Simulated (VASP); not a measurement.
# What goes wrong when the gap of MoSe2 is computed with a bad input, part 2 of 2

Some runs for the gap of MoSe2 get a fault in the input on purpose. Which of them show, and how? The starting structure is a cell with measured lattice constants from the literature and the atomic positions of a computed structure of the Materials Project. The atoms were first relaxed with LDA in that cell, in a run that isn't shown, and the relaxed structure is the one below.

VASP 6.6.1.

Results so far: reference 0.779 eV; a wide metal-type smearing 0.778 eV.

## 5. Bands with a fixed density without a density file

Level of this step: LDA; plane waves and PAW (Mo_sv, Se) (VASP).

A slip made on purpose: a fixed density without a density file. Against step 2 the input has ICHARG = 11 (also changed: NELM).

The input, INCAR:

```
SYSTEM = MoSe2
PREC = Accurate
ENCUT = 350
EDIFF = 1E-06
NELM = 60
ISMEAR = 0
SIGMA = 0.03
LREAL = .FALSE.
ALGO = Normal
GGA = CA
NBANDS = 42
LASPH = .TRUE.
LORBIT = 11
LWAVE = .FALSE.
LCHARG = .FALSE.
KPAR = 8
ICHARG = 11
```

The input, POSCAR:

```
MoSe2
1.0
    3.2875002100      0.0000000000      0.0000000000
   -1.6437501050      2.8470586968      0.0000000000
    0.0000000000      0.0000000000     12.9255000000
Mo Se
2 4
Direct
    0.3333333333      0.6666666667      0.2500000000
    0.6666666667      0.3333333333      0.7500000000
    0.6666666667      0.3333333333      0.1223857582
    0.3333333333      0.6666666667      0.6223857582
    0.6666666667      0.3333333333      0.3776142418
    0.3333333333      0.6666666667      0.8776142418
```

The input, KPOINTS:

```
Automatic mesh
0
Gamma
9 9 2
0 0 0
```

The input, KPOINTS_OPT:

```
Line mode
8
Line-mode
Reciprocal
  0.00000000   0.00000000   0.00000000 GAMMA
  0.50000000   0.00000000   0.00000000 M

  0.50000000   0.00000000   0.00000000 M
  0.33333333   0.33333333   0.00000000 K

  0.33333333   0.33333333   0.00000000 K
  0.00000000   0.00000000   0.00000000 GAMMA

  0.00000000   0.00000000   0.00000000 GAMMA
  0.00000000   0.00000000   0.50000000 A

  0.00000000   0.00000000   0.50000000 A
  0.50000000   0.00000000   0.50000000 L

  0.50000000   0.00000000   0.50000000 L
  0.33333333   0.33333333   0.50000000 H

  0.33333333   0.33333333   0.50000000 H
  0.00000000   0.00000000   0.50000000 A

  0.50000000   0.00000000   0.50000000 L
  0.50000000   0.00000000   0.00000000 M

  0.33333333   0.33333333   0.00000000 K
  0.33333333   0.33333333   0.50000000 H
```

The projector-augmented-wave data sets are Mo_sv and Se (LDA family, release 64).

Started as:

```
> mpirun -np 8 vasp_std
```

What it wrote:

```text
 LDA part: xc-table for (Slater(with rela. corr.)+CA(PZ))
 , standard interpolation
 POSCAR, INCAR and KPOINTS ok, starting setup
 FFT: planning ... GRIDC
 FFT: planning ... GRID_SOFT
 FFT: planning ... GRID
 WAVECAR not read
 WARNING: CHGCAR is incomplete
 -----------------------------------------------------------------------------
|                                                                             |
|     EEEEEEE  RRRRRR   RRRRRR   OOOOOOO  RRRRRR      ###     ###     ###     |
|     E        R     R  R     R  O     O  R     R     ###     ###     ###     |
|     E        R     R  R     R  O     O  R     R     ###     ###     ###     |
|     EEEEE    RRRRRR   RRRRRR   O     O  RRRRRR       #       #       #      |
|     E        R   R    R   R    O     O  R   R                               |
|     E        R    R   R    R   O     O  R    R      ###     ###     ###     |
[...]
|                                                                             |
 -----------------------------------------------------------------------------

1
1
1
1
1
1
1
1

[... 2 parts as in an earlier step ...]
```

Wall time 7.6 s (8 MPI ranks of Intel Xeon Platinum 8559C (Emerald Rapids), shared host).

VASP stopped with this message: “ERROR: charge density could not be read from file CHGCAR for ICHARG>10”.

## 6. Bands with too few electronic steps

A slip made on purpose: too few electronic steps. Against step 2 the input has NELM = 4.

Changes to INCAR since step 5:

```diff
@@ -4,3 +4,3 @@
 EDIFF = 1E-06
-NELM = 60
+NELM = 4
 ISMEAR = 0
@@ -16,2 +16 @@
 KPAR = 8
-ICHARG = 11
```

POSCAR is that of step 5.

KPOINTS is that of step 5.

KPOINTS_OPT is that of step 5.

Started as:

```
> mpirun -np 8 vasp_std
```

What it wrote:

```text
[... set-up lines as in an earlier step ...]
 entering main loop
       N       E                     dE             d eps       ncg     rms          rms(c)
[... 4 cycles as in an earlier step ...]
 -----------------------------------------------------------------------------
|                                                                             |
|           W    W    AA    RRRRR   N    N  II  N    N   GGGG   !!!           |
|           W    W   A  A   R    R  NN   N  II  NN   N  G    G  !!!           |
|           W    W  A    A  R    R  N N  N  II  N N  N  G       !!!           |
|           W WW W  AAAAAA  RRRRR   N  N N  II  N  N N  G  GGG   !            |
|           WW  WW  A    A  R   R   N   NN  II  N   NN  G    G                |
|           W    W  A    A  R    R  N    N  II  N    N   GGGG   !!!           |
|                                                                             |
|     The electronic self-consistency was not achieved in the given           |
|     number of steps (NELM). The forces and other quantities evaluated       |
|     might not be reliable so examine the results carefully. If you find     |
|     spurious results, we suggest increasing NELM, if you were close to      |
|     convergence or switching to a different ALGO or adjusting the           |
|     density mixing parameters otherwise.                                    |
|                                                                             |
 -----------------------------------------------------------------------------

   1 F= -.47321207E+02 E0= -.47321207E+02  d E =-.667420E-24
 Start KPOINTS_OPT (optional k-point list driver)
k-point batch [1-24\72]
       N       E                     dE             ncg
DAV:   1    -0.389980709970E+04   -0.30072E+05     2360
DAV:   2    -0.127060203383E+05   -0.88062E+04     2334
DAV:   3    -0.130890407637E+05   -0.38302E+03     2382
DAV:   4    -0.130932493187E+05   -0.42086E+01     2320
[...]
k-point batch [49-72\72]
       N       E                     dE             ncg
DAV:   1    -0.419429270732E+04   -0.38172E+05     2336
DAV:   2    -0.127850767167E+05   -0.85908E+04     2304
DAV:   3    -0.131488380917E+05   -0.36376E+03     2386
DAV:   4    -0.131527010456E+05   -0.38630E+01     2312
```

The job ended after 14 s (8 MPI ranks; peak memory 1.7 GiB).

OUTCAR, selected parts (step 6):

```text
  Total      -26.8589755    -26.8589755    -35.0615249      0.0000000      0.0000000      0.0000000
  in kB     -355.7054036   -355.7054035   -464.3354274      0.0000000      0.0000000      0.0000000
  external PRESSURE =    -391.9154115 kB  Pullay stress =       0.0000000 kB

 POSITION                                       TOTAL-FORCE (eV/Angst)
 -----------------------------------------------------------------------------------
     -0.00000      1.89804      3.23137        -0.000000     -0.000000      0.000000
      1.64375      0.94902      9.69412        -0.000000      0.000000      0.000000
      1.64375      0.94902      1.58190         0.000000     -0.000000     -0.415818
     -0.00000      1.89804      8.04465         0.000000      0.000000     -0.415818
      1.64375      0.94902      4.88085        -0.000000      0.000000      0.415818
     -0.00000      1.89804     11.34360         0.000000      0.000000      0.415818
 -----------------------------------------------------------------------------------
    total drift:                                0.000000     -0.000000      0.000000

  FREE ENERGIE OF THE ION-ELECTRON SYSTEM (eV)
  ---------------------------------------------------
  free  energy   TOTEN  =       -47.3212066066 eV

  energy  without entropy=      -47.3212066066  energy(sigma->0) =      -47.32120661

[... 2 parts as in an earlier step ...]

[... 1 further part left out ...]
[key lines of the parts left out:]
E-fermi :   7.1800
```

The electronic loop didn't reach EDIFF within its 4 cycles (NELM).

## 7. All runs side by side

```
                                        run            ended  gap (eV)  change (eV)  core minutes
                                  reference        converged     0.779            -          3.07
                 a wide metal-type smearing        converged     0.778       -0.001          3.33
a hybrid's name typed into the meta-GGA tag  stopped by VASP         -            -         0.827
     a fixed density without a density file  stopped by VASP         -            -          1.01
                   too few electronic steps    not converged         -            -          1.81
```

Core minutes are wall time times ranks of the run shown, on a shared host.

## 8. Summary of results

```yaml
reference_gap: 0.779 eV
gap_with_a_wide_metal_type_smearing: 0.778 eV
run_with_a_hybrid_s_name_typed_into_the_meta_gga_tag: stopped by VASP
run_with_a_fixed_density_without_a_density_file: stopped by VASP
run_with_too_few_electronic_steps: not converged
```

In words: VASP stopped by itself in the runs with a hybrid's name typed into the meta-GGA tag and a fixed density without a density file. The run with too few electronic steps didn't converge. Finished, but with signs in the output that stand out against the reference: a wide metal-type smearing, with the gap changed by less than 0.01 eV (signs: a large entropy term in the energy and forces of up to 0.04 eV/Å). Further runs on this material are not shown.

[Lines on the potential files, build, host, timing and source positions are cut from VASP's logs without a mark.]

[Logs are printed without paths, hosts, clocks, repeated set-up lines and the standing remarks that a program may print on its own settings, such as how far it seeks lower states.]

[Hosts, paths, dates, database ids (printed as entryN), source tags and the programs' standing remarks are cut or masked in the printed files.]
